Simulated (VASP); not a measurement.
# YMg3 in VASP: further runs, part 2 of 2

VASP 6.6.1. The steps go on from the part before.

## Step 4: Single point, r2SCAN (strained)

The input, POSCAR:

```
YMg3
1.0
    0.0000000000      3.7351509843      3.7351509843
    3.7351509843      0.0000000000      3.7351509843
    3.7351509843      3.7351509843      0.0000000000
Y Mg
1 3
Direct
    0.0000000000      0.0000000000      0.0000000000
    0.2500000000      0.2500000000      0.2500000000
    0.5000000000      0.5000000000      0.5000000000
    0.7500000000      0.7500000000      0.7500000000
```

The input, INCAR.step1:

```
SYSTEM = YMg3
PREC = Accurate ; ENCUT = 520
ISMEAR = 0 ; SIGMA = 0.1
LREAL = .FALSE. ; LASPH = .TRUE.
NELM = 100 ; NBANDS = 16
GGA = PE ; ALGO = Normal
EDIFF = 1E-4 ; LWAVE = .TRUE.
LCHARG = .FALSE.
```

The input, INCAR.step2:

```
SYSTEM = YMg3
PREC = Accurate ; ENCUT = 520
EDIFF = 1E-6 ; ISMEAR = 0
SIGMA = 0.1 ; LREAL = .FALSE.
LASPH = .TRUE. ; NELM = 100
ALGO = Normal ; ISIF = 2
LWAVE = .FALSE. ; LCHARG = .FALSE.
METAGGA = R2SCAN ; LMIXTAU = .TRUE.
NBANDS = 16 ; ISTART = 1
```

The input, KPOINTS:

```
Automatic mesh
0
G
  10 10 10
  0 0 0
```

Potentials or basis: VASP PAW PBE potentials, release 64 (Y_sv, Mg).

Run with:

```console
$ cat potpaw_PBE.64/Y_sv/POTCAR potpaw_PBE.64/Mg/POTCAR > POTCAR
$ cp INCAR.step1 INCAR
$ mpirun -np 1 vasp_std > vasp.out
$ cp INCAR.step2 INCAR
$ mpirun -np 1 vasp_std > vasp.out
```

OUTCAR:

```text
SYSTEM = YMg3
   PREC = Accurate
   ENCUT = 520
   EDIFF = 1E-6
   ISMEAR = 0
   LREAL = .FALSE.
   LASPH = .TRUE.
   NELM = 100
   ISIF = 2
   METAGGA = R2SCAN
   ISTART = 1

 ion  position               nearest neighbor table
   1  0.000  0.000  0.000-   4 3.23   4 3.23   4 3.23   2 3.23   4 3.23   2 3.23   2 3.23   2 3.23
                             3 3.74   3 3.74   3 3.74   3 3.74   3 3.74   3 3.74
   2  0.250  0.250  0.250-   1 3.23   1 3.23   1 3.23   1 3.23   3 3.23   3 3.23   3 3.23   3 3.23

   3  0.500  0.500  0.500-   2 3.23   2 3.23   2 3.23   2 3.23   4 3.23   4 3.23   4 3.23   4 3.23
                             1 3.74   1 3.74   1 3.74   1 3.74   1 3.74   1 3.74
   4  0.750  0.750  0.750-   3 3.23   3 3.23   3 3.23   1 3.23   3 3.23   1 3.23   1 3.23   1 3.23

  LATTYP: Found a face centered cubic cell.
 ALAT       =     7.4703019686

  Lattice vectors:

 A1 = (   0.0000000000,   3.7351509843,   3.7351509843)
 A2 = (   3.7351509843,   0.0000000000,   3.7351509843)
 A3 = (   3.7351509843,   3.7351509843,   0.0000000000)

Analysis of symmetry for initial positions (statically):
=====================================================================
 Subroutine PRICEL returns:
 Original cell was already a primitive cell.

 Routine SETGRP: Setting up the symmetry group for a
 face centered cubic supercell.

 Subroutine GETGRP returns: Found 48 space group operations
 (whereof 48 operations were pure point group operations)
 out of a pool of 48 trial point group operations.

The static configuration has the point symmetry O_h .

Analysis of symmetry for dynamics (positions and initial velocities):
=====================================================================
 Subroutine PRICEL returns:
 Original cell was already a primitive cell.

 Routine SETGRP: Setting up the symmetry group for a
 face centered cubic supercell.

 Subroutine GETGRP returns: Found 48 space group operations
 (whereof 48 operations were pure point group operations)
 out of a pool of 48 trial point group operations.

The dynamic configuration has the point symmetry O_h .

 Subroutine INISYM returns: Found 48 space group operations
 (whereof 48 operations are pure point group operations),
 and found     1 'primitive' translations

----------------------------------------------------------------------------------------

                                     Primitive cell

  volume of cell :     104.2208

  direct lattice vectors                    reciprocal lattice vectors
     0.000000000  3.735150984  3.735150984    -0.133863397  0.133863397  0.133863397
     3.735150984  0.000000000  3.735150984     0.133863397 -0.133863397  0.133863397
     3.735150984  3.735150984  0.000000000     0.133863397  0.133863397 -0.133863397

  length of vectors
     5.282301180  5.282301180  5.282301180     0.231858205  0.231858205  0.231858205

  position of ions in fractional coordinates (direct lattice)
     0.000000000  0.000000000  0.000000000
     0.250000000  0.250000000  0.250000000
     0.500000000  0.500000000  0.500000000
     0.750000000  0.750000000  0.750000000

  ion indices of the primitive-cell ions
   primitive index   ion index
                 1           1
                 2           2
                 3           3
[... 21 lines left out ...]
     0.000000000  0.000000000  0.000000000

 Subroutine IBZKPT returns following result:
 ===========================================

 Found     47 irreducible k-points:

 Following reciprocal coordinates:
            Coordinates               Weight
  0.000000  0.000000  0.000000      1.000000
  0.100000  0.000000  0.000000      8.000000
  0.200000  0.000000  0.000000      8.000000
  0.300000  0.000000  0.000000      8.000000
  0.400000  0.000000  0.000000      8.000000
  0.500000  0.000000  0.000000      4.000000
[... 16 lines left out ...]
  0.300000  0.300000  0.000000      6.000000
  0.400000  0.300000  0.000000     24.000000
 [... further k-points ...]
   k-points           NKPTS =     47   k-points in BZ     NKDIM =     47   number of bands    NBANDS=     16
   number of dos      NEDOS =    301   number of ions     NIONS =      4
   total plane-waves  NPLWV =  64000
   dimension x,y,z NGX =    40 NGY =   40 NGZ =   40
   dimension x,y,z NGXF=    80 NGYF=   80 NGZF=   80
   ions per type =               1   3
   NGX,Y,Z   is equivalent  to a cutoff of  12.59, 12.59, 12.59 a.u.
   NGXF,Y,Z  is equivalent  to a cutoff of  25.18, 25.18, 25.18 a.u.
 SYSTEM =  YMg3
   PREC   = accura    normal or accurate (medium, high low for compatibility)
   ISTART =      1    job   : 0-new  1-cont  2-samecut
   ICHARG =      0    charge: 1-file 2-atom 10-const
   ISPIN  =      1    spin polarized calculation?
   LNONCOLLINEAR =      F non collinear calculations
   LSORBIT =      F    spin-orbit coupling
   LASPH  =      T    aspherical Exc in radial PAW
   ENCUT  =  520.0 eV  38.22 Ry    6.18 a.u.   9.82  9.82  9.82*2*pi/ulx,y,z
   NELM   =    100;   NELMIN=  2; NELMDL=  0     # of ELM steps
   EDIFF  = 0.1E-05   stopping-criterion for ELM
   LREAL  =      F    real-space projection
   EDIFFG = 0.1E-04   stopping-criterion for IOM
   NSW    =      0    number of steps for IOM
   IBRION =     -1    ionic relax: 0-MD 1-quasi-New 2-CG
   NFREE  =      0    steps in history (QN), initial steepest desc. (CG)
   ISIF   =      2    stress and relaxation
   ISYM   =      2    0-nonsym 1-usesym 2-fastsym
   POTIM  = 0.5000    time-step for ionic-motion
   TEBEG  =    0.0;   TEEND  =   0.0 temperature during run
   PSTRESS=    0.0 pullay stress
   NELECT =      17.0000    total number of electrons
   NUPDOWN=      -1.0000    fix difference up-down
   EMIN   =  10.00;   EMAX   =-10.00  energy-range for DOS
   EFERMI =   0.00;   METHOD = LEGACY
   ISMEAR =     0;   SIGMA  =   0.10  broadening in eV -4-tet -1-fermi 0-gaus
   EFERMI_NEDOS =   21; number of points for ismear=-14 and -15
   IALGO  =     38    algorithm
   IMIX   =      4    mixing-type and parameters
     AMIX     =   0.40;   BMIX     =  1.00
     AMIX_MAG =   1.60;   BMIX_MAG =  1.00
  volume/ion in A,a.u.               =      26.06       175.83
  Fermi-wavevector in a.u.,A,eV,Ry     =   0.894485  1.690331 10.886064  0.800103
  Thomas-Fermi vector in A             =   2.016696
   LORBIT       =      0    0 simple, 1 ext, 2 COOP (PROOUT), +10 PAW based schemes
   METAGGA = R2SCAN    functional components
   LHFCALC =     F    Hartree Fock is set to
   AEXX    =    0.0000 exact exchange contribution
   IVDW    =     0    specifies the selected vdW correction
   LEPSILON=     F    determine dielectric tensor
   LRPA    =     F    only Hartree local field effects (RPA)
 non-spin polarized calculation
 Gauss-broadening in eV      SIGMA  =   0.10
  energy-cutoff  :      520.00
  volume of cell :      104.22
 maximum number of plane-waves:      2826
   NGX = 19   NGY = 19   NGZ = 19

 number of electron      16.9999999 magnetization

 Free energy of the ion-electron system (eV)
  ---------------------------------------------------
  ext. energy  EPLUGINS =         0.00000000
  ---------------------------------------------------
  free energy    TOTEN  =       -33.09117524 eV

  energy without entropy =      -33.07987943  energy(sigma->0) =      -33.08552733

 E-fermi :   2.5970     XC(G=0):  -9.2726

 val. band max:        2.5668023930   @ k =  -0.4000   0.2000   0.0000
 cond. band min:       2.5970600228   @ k =  -0.3000   0.4000   0.1000
 fundamental gap:      0.0302576299
 Fermi energy:         2.5969642102

 k-point     1 :       0.0000    0.0000    0.0000
  band No.  band energies     occupation
      1     -42.1705      2.00000
      2     -21.5008      2.00000
      3     -21.5008      2.00000
      4     -21.5008      2.00000
      5      -3.9072      2.00000
      6       1.9810      2.00000
[... 433 lines left out ...]
      3     -21.5044      2.00000
      4     -21.5040      2.00000
      5      -2.3788      2.00000
      6       0.3568      2.00000
[... 8 lines left out ...]
     15       7.5936      0.00000
     16       7.9190      0.00000

 [... further k-points ...]
[... 5 lines left out ...]
  --------------------------------------------------------------------------------------
  -------------------------------------------------------------------------------------
  Total       -1.6663587     -1.6663587     -1.6663587      0.0000000      0.0000000     -0.0000000
  in kB      -25.6167830    -25.6167830    -25.6167830      0.0000000      0.0000000     -0.0000000
  external PRESSURE =     -25.6167830 kB  Pullay stress =       0.0000000 kB

 VOLUME and BASIS-vectors are now :
 -----------------------------------------------------------------------------
  energy-cutoff  :      520.00
  volume of cell :      104.22
      direct lattice vectors                 reciprocal lattice vectors
     0.000000000  3.735150984  3.735150984    -0.133863397  0.133863397  0.133863397
     3.735150984  0.000000000  3.735150984     0.133863397 -0.133863397  0.133863397
     3.735150984  3.735150984  0.000000000     0.133863397  0.133863397 -0.133863397

 POSITION                                       TOTAL-FORCE (eV/Angst)
 -----------------------------------------------------------------------------------
      0.00000      0.00000      0.00000         0.000000      0.000000      0.000000
      1.86758      1.86758      1.86758        -0.000000     -0.000000      0.000000
      3.73515      3.73515      3.73515         0.000000      0.000000      0.000000
      5.60273      5.60273      5.60273         0.000000      0.000000     -0.000000
 -----------------------------------------------------------------------------------
    total drift:                               -0.000000      0.000000     -0.000000

  FREE ENERGIE OF THE ION-ELECTRON SYSTEM (eV)
  ---------------------------------------------------
  free  energy   TOTEN  =       -33.0911752373 eV

  energy  without entropy=      -33.0798794288  energy(sigma->0) =      -33.08552733
```

Run time: 3.8 min. Hardware: 1 thread of Intel Xeon Platinum 8488C (Sapphire Rapids), shared host; peak memory 0.33 GiB.

What came out:

- Free energy: -33.0912 eV
- Pressure: -2.6 GPa
- Band gap on the k mesh: zero (an odd number of electrons rules out a gap without spin polarisation)

Caveat: the cell differs from its parent crystal (strained); the PAW data sets were made with another functional, which shifts forces and pressure a little.

## Step 5: The runs side by side

```csv
level,potentials or basis,cell,gap on the mesh (eV),pressure (GPa)
PBEsol,"VASP PAW PBE potentials, release 64 (Y_sv, Mg)","a = 5.080, b = 4.976, c = 5.098 Å, angles 60.6, 59.4, 60.9°, 4 atoms, strained and its atoms moved",none,1.9
LDA,"VASP PAW LDA potentials, release 64 (Y_sv, Mg)","a = 5.007 Å, angles 60.0°, 4 atoms, strained",none,1.2
r2SCAN,"VASP PAW PBE potentials, release 64 (Y_sv, Mg)","a = 5.282 Å, angles 60.0°, 4 atoms, strained",none,-2.6
```

Alike in all rows: task single point; no spin polarisation; k mesh 10 × 10 × 10; cutoff (eV) 520; smearing gaussian 0.1 eV.

Caveats: the PAW data sets were made with another functional, which shifts forces and pressure a little (at least some runs).

Absolute energies hang on the potentials; compare differences alone.

The gap in the log of VASP goes by the Fermi energy; the results here count the filled bands.